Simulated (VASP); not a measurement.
# Shielding tensors and field gradients of SrHfO3

What are the shielding tensors of SrHfO3? The cell has space group Imma, a computed entry that need not be the common form of this compound. The start is a computed cell from the Materials Project.

Method: LDA; plane waves and PAW (Hf_sv_GW, Sr_sv, O), in the first sound run; inputs show where later runs differ, in VASP 6.6.1.

Most raw output is cut from this account.

**1. Set-up**

Symmetry: Imma, No. 74, orthorhombic system. The conventional cell has a = 5.769 Å, b = 8.118 Å, c = 5.793 Å, α = 90.00°, β = 90.00°, γ = 90.00°. Nearest to Hf lie 6 O at 2.07 Å. Nearest to Sr lie 12 O at 2.52 to 3.27 Å. Nearest to O lie 2 Hf at 2.07 Å and 4 Sr at 2.52 to 3.27 Å. O has 2 Hf at 2.07 Å and 4 Sr at 2.64 to 3.13 Å nearest. Farther neighbours and most contacts between anions are not listed.

Coordinates:

```
Hf Sr O
1.0
    -2.88428    4.05898    2.89633
     2.88428   -4.05898    2.89633
     2.88428    4.05898   -2.89633
Hf Sr O
2 2 6
Direct
  0.50000 0.00000 0.50000
  0.00000 0.00000 0.00000
  0.75774 0.50774 0.25000
  0.24226 0.49226 0.75000
  0.32285 0.07285 0.25000
  0.67715 0.92715 0.75000
  0.78928 0.00000 0.28928
  0.21072 0.50000 0.21072
  0.21072 0.00000 0.71072
  0.78928 0.50000 0.78928
```

**2. Relaxation**

The atoms are relaxed first inside the given cell, which is kept (ISIF = 2), since values at the nuclei depend on the positions.

File INCAR:

```
SYSTEM = SrHfO3
PREC = Accurate
ENCUT = 520
EDIFF = 1E-06
NELM = 100
ISMEAR = 0
SIGMA = 0.05
LREAL = .FALSE.
ALGO = Normal
GGA = CA
NBANDS = 50
LASPH = .TRUE.
LWAVE = .FALSE.
LCHARG = .FALSE.
KPAR = 4
IBRION = 2
NSW = 60
ISIF = 2
EDIFFG = -0.01
```

File POSCAR:

```
SrHfO3
1.0
   -2.8842796374      4.0589842039      2.8963334330
    2.8842796374     -4.0589842039      2.8963334330
    2.8842796374      4.0589842039     -2.8963334330
Hf Sr O
2 2 6
Direct
    0.5000000000      0.0000000000      0.5000000000
    0.0000000000      0.0000000000      0.0000000000
    0.7577445200      0.5077445200      0.2500000000
    0.2422554800      0.4922554800      0.7500000000
    0.3228499700      0.0728499700      0.2500000000
    0.6771500300      0.9271500300      0.7500000000
    0.7892805900      0.0000000000      0.2892805900
    0.2107194100      0.5000000000      0.2107194100
    0.2107194100      0.0000000000      0.7107194100
    0.7892805900      0.5000000000      0.7892805900
```

File KPOINTS:

```
Automatic mesh
0
Gamma
5 5 5
0 0 0
```

The projector-augmented-wave data sets are Hf_sv_GW, Sr_sv and O (PBE family, release 64).

Launch:

```
> mpirun -np 4 vasp_std
```

Wall time 3.6 min (4 MPI ranks of AMD EPYC 9R45, shared host); peak memory 1.4 GiB.

The PAW data sets were made with PBE, though LDA sets exist; this is a small mismatch. The run keeps the 8 symmetry operations of its start, so it cannot find a distortion of lower symmetry.

Step by step:

```csv
step,energy less that of the first step (eV),largest force (eV/Å)
1,0.0000,0.1055
2,-0.0031,0.0900
3,-0.0096,0.0560
4,-0.0092,0.0723
5,-0.0118,0.0214
6,-0.0118,0.0204
7,-0.0119,0.0020
```

The atoms that moved most (Å):

```csv
atom,dx,dy,dz,length
O5,0.000,0.000,0.035,0.035
O6,0.000,0.000,-0.035,0.035
O10,0.000,0.034,0.000,0.034
O7,0.000,0.034,0.000,0.034
O9,0.000,-0.034,0.000,0.034
O8,0.000,-0.034,0.000,0.034
Sr4,0.000,0.000,-0.017,0.017
Sr3,0.000,0.000,0.017,0.017
```

Final coordinates:

```
Hf Sr O
1.0
    -2.88428    4.05898    2.89633
     2.88428   -4.05898    2.89633
     2.88428    4.05898   -2.89633
Hf Sr O
2 2 6
Direct
  0.50000 0.00000 0.50000
  0.00000 0.00000 0.00000
  0.76066 0.51066 0.25000
  0.23934 0.48934 0.75000
  0.32888 0.07888 0.25000
  0.67112 0.92112 0.75000
  0.79351 0.00000 0.29351
  0.20649 0.50000 0.20649
  0.20649 0.00000 0.70649
  0.79351 0.50000 0.79351
```

Numbers from this step:

```yaml
free_energy_toten: -100.3981 eV
fermi_energy: 3.393 eV
pressure: -4.514 GPa
```

At LDA, with these data sets, the largest force is down to 0.0020 eV/Å.

**3. Ground state**

The next steps need an insulator, so the gap is checked first.

File INCAR:

```
SYSTEM = SrHfO3
PREC = Accurate
ENCUT = 520
EDIFF = 1E-07
NELM = 100
ISMEAR = 0
SIGMA = 0.01
LREAL = .FALSE.
ALGO = Normal
GGA = CA
NBANDS = 50
LASPH = .TRUE.
LORBIT = 11
LWAVE = .FALSE.
LCHARG = .FALSE.
KPAR = 4
```

File POSCAR:

```
SrHfO3
1.0
   -2.8842796374      4.0589842039      2.8963334330
    2.8842796374     -4.0589842039      2.8963334330
    2.8842796374      4.0589842039     -2.8963334330
Hf Sr O
2 2 6
Direct
    0.5000000000      0.0000000000      0.5000000000
    0.0000000000      0.0000000000      0.0000000000
    0.7606584090      0.5106584090      0.2500000000
    0.2393415910      0.4893415910      0.7500000000
    0.3288842512      0.0788842512      0.2500000000
    0.6711157488      0.9211157488      0.7500000000
    0.7935082046      0.0000000000      0.2935082046
    0.2064917954      0.5000000000      0.2064917954
    0.2064917954      0.0000000000      0.7064917954
    0.7935082046      0.5000000000      0.7935082046
```

File KPOINTS:

```
Automatic mesh
0
Gamma
6 6 6
0 0 0
```

Launch:

```
> mpirun -np 4 vasp_std
```

Elapsed: 1.7 min, on 4 MPI ranks; peak memory 1.7 GiB; 6.1 min of CPU time.

The gap is read on the k-mesh alone, so it is an upper bound where the band edges lie off the mesh.

This step gave:

| Property | Result |
| --- | --- |
| Fermi energy | 3.212 eV |
| pressure | -4.509 GPa |
| gap on the k-mesh | 3.907 eV |
| least direct gap on the k-mesh | 3.937 eV |

The cell has a gap of 3.91 eV on this mesh and a pressure of -4.5 GPa, which holds the misfit of the given cell and coordinates with this functional, and any error of cutoff, mesh and data sets. Spin-orbit coupling is left out, which can shift or reorder these edges.

**4. Shielding tensors**

This step: chemical shifts by linear response (GIPAW), LDA; plane waves and PAW (Hf_sv_GW, Sr_sv, O) (VASP 6.6.1).

LCHIMAG computes the induced currents by linear response. It needs tightly converged orbitals and a cutoff well above the default; LEFG adds the field gradients at no cost.

File INCAR:

```
SYSTEM = SrHfO3
PREC = Accurate
ENCUT = 560
EDIFF = 1E-09
NELM = 100
ISMEAR = 0
SIGMA = 0.01
LREAL = .FALSE.
ALGO = Normal
GGA = CA
NBANDS = 50
LASPH = .TRUE.
LWAVE = .FALSE.
LCHARG = .FALSE.
KPAR = 4
LCHIMAG = .TRUE.
LEFG = .TRUE.
DQ = 0.001
ICHIBARE = 1
LNMR_SYM_RED = .TRUE.
```

POSCAR is that of step 3.

KPOINTS is that of step 3.

PAW data sets: Hf_sv_GW, Sr_sv and O (LDA family, release 64).

Launch:

```
> mpirun -np 4 vasp_std
```

Wall time 42 min (4 MPI ranks); peak memory 6.5 GiB.

Spin-orbit coupling is left out, which changes shieldings on and beside heavy atoms by much.

This step gave:

* free energy (TOTEN): -100.0949 eV
* Fermi energy: 3.260 eV
* pressure: -4.640 GPa
* gap on the k-mesh: 3.905 eV
* least direct gap on the k-mesh: 3.938 eV

Valence and core; the G = 0 term is that of a spherical sample. NMR shielding, by row:

```csv
atom,isotropic shielding (ppm),span (ppm),skew,isotropic shielding without the G = 0 term (ppm)
Hf1,4122,48.69,0.9847,4111
Hf2,4122,48.69,0.9847,4111
Sr3,2833,192.2,0.3543,2822
Sr4,2833,192.2,0.3543,2822
O5,-91.04,268.4,0.6584,-102.2
O6,-91.04,268.4,0.6584,-102.2
O7,-94.98,236.1,0.8389,-106.2
O8,-94.98,236.1,0.8389,-106.2
O9,-94.98,236.1,0.8389,-106.2
O10,-94.98,236.1,0.8389,-106.2
```

Ordered as |Vzz| ≥ |Vxx| ≥ |Vyy|, the program's way. Electric field gradients, by row:

```csv
atom,Vxx (V/Å²),Vyy (V/Å²),Vzz (V/Å²),asymmetry
Hf1,31.07,14.84,-45.91,0.354
Hf2,31.07,14.84,-45.91,0.354
Sr3,33.09,11.23,-44.33,0.493
Sr4,33.09,11.23,-44.33,0.493
O5,-8.078,-5.584,13.66,0.183
O6,-8.078,-5.584,13.66,0.183
O7,9.231,2.695,-11.93,0.548
O8,9.231,2.695,-11.93,0.548
O9,9.231,2.695,-11.93,0.548
O10,9.231,2.695,-11.93,0.548
```

**5. Atoms moved**

The atoms are moved at random, which breaks the symmetry and shows how shieldings follow the geometry.

INCAR is that of step 4.

File POSCAR:

```
SrHfO3
1.0
   -2.8842796374      4.0589842039      2.8963334330
    2.8842796374     -4.0589842039      2.8963334330
    2.8842796374      4.0589842039     -2.8963334330
Hf Sr O
2 2 6
Direct
    0.4981590000     -0.0030550000      0.4955870000
   -0.0016210000      0.0060820000      0.0015990000
    0.7612690000      0.5069230000      0.2428570000
    0.2392430000      0.4856820000      0.7498790000
    0.3265970000      0.0745500000      0.2500950000
    0.6809550000      0.9229630000      0.7488840000
    0.7985370000     -0.0030220000      0.2987610000
    0.2062830000      0.4993730000      0.2043930000
    0.2072140000      0.0079530000      0.7102160000
    0.8008190000      0.5130390000      0.8063560000
```

KPOINTS is that of step 4.

Launch:

```
> mpirun -np 4 vasp_std
```

It took 71 min on 4 MPI ranks.

The run was cut off at its time limit.

More ranks or a longer limit would be the way on.

**6. Other data sets, PAW release PBE 64**

This step: chemical shifts by linear response (GIPAW), LDA; plane waves and PAW (Hf, Sr_sv, O) (VASP 6.6.1).

Other PAW data sets are tried: Hf, Sr_sv and O of the family PBE 64, at ENCUT = 560 eV. Names, family and cutoff change together where the inputs show it, so the difference holds all of them.

INCAR: that of step 5 with these lines changed.

```diff
@@ -10,3 +10,3 @@
 GGA = CA
-NBANDS = 50
+NBANDS = 42
 LASPH = .TRUE.
```

File POSCAR:

```
SrHfO3
1.0
   -2.8842796374      4.0589842039      2.8963334330
    2.8842796374     -4.0589842039      2.8963334330
    2.8842796374      4.0589842039     -2.8963334330
Hf Sr O
2 2 6
Direct
    0.5000000000      0.0000000000      0.5000000000
    0.0000000000      0.0000000000      0.0000000000
    0.7606584090      0.5106584090      0.2500000000
    0.2393415910      0.4893415910      0.7500000000
    0.3288842512      0.0788842512      0.2500000000
    0.6711157488      0.9211157488      0.7500000000
    0.7935082046      0.0000000000      0.2935082046
    0.2064917954      0.5000000000      0.2064917954
    0.2064917954      0.0000000000      0.7064917954
    0.7935082046      0.5000000000      0.7935082046
```

KPOINTS is that of step 5.

Potentials, in the order of the species: Hf, Sr_sv and O (PBE family, release 64).

Launch:

```
> mpirun -np 4 vasp_std
```

The job ended after 7.9 min (4 MPI ranks).

The run was cut off at its time limit.

More ranks or a longer limit would be the way on.

**7. Outcome**

```
Hf, isotropic shielding : 4122.1 ppm
Sr, isotropic shielding : 2833.3 ppm
O, isotropic shielding  : -95, -91 ppm
```

At LDA the isotropic shieldings are Hf 4122.1 ppm; Sr 2833.3 ppm; O -95, -91 ppm. The widest tensor is that of O5, with a span (largest less smallest principal value) of 268 ppm. The largest field gradient is Vzz = -45.9 V/Å² at Hf1. Shifts were not obtained, since a shift is the shielding of a reference compound, computed alike, less these values; differences between sites of one element need no reference, and the more shielded site has the lower shift. The G = 0 term is the part set by the sample's shape, taken here for a sphere. Spin-orbit effects on the shifts of and near heavy atoms are left out. No finer mesh was run, so convergence in it isn't shown. VASP's guide advises NLSPLINE for shieldings, which this input doesn't set; the effect wasn't tested. The run «atoms moved» ended without a result (time limit). The run «other data sets» ended without a result (time limit). The cell has space group Imma, a computed entry that need not be the common form of this compound. The given cell is kept, although it stands at -4.6 GPa at LDA and ENCUT = 560 eV, which holds the mismatch of the given cell with this functional, any error of the entry itself and any basis-set error; the relaxation of the atoms, at LDA and ENCUT = 520 eV, gave -4.5 GPa. Not tabulated here, as repeats of values shown or as unfit to read for their mesh, reference level or band range: gaps (relaxation).

[Lines on the potential files, build, host, timing and source positions are cut from VASP's logs without a mark.]

[Logs are printed without paths, hosts, clocks, repeated set-up lines and the standing remarks that a program may print on its own settings, such as how far it seeks lower states.]

[Hosts, paths, dates, database ids (printed as entryN), source tags and the programs' standing remarks are cut or masked in the printed files.]
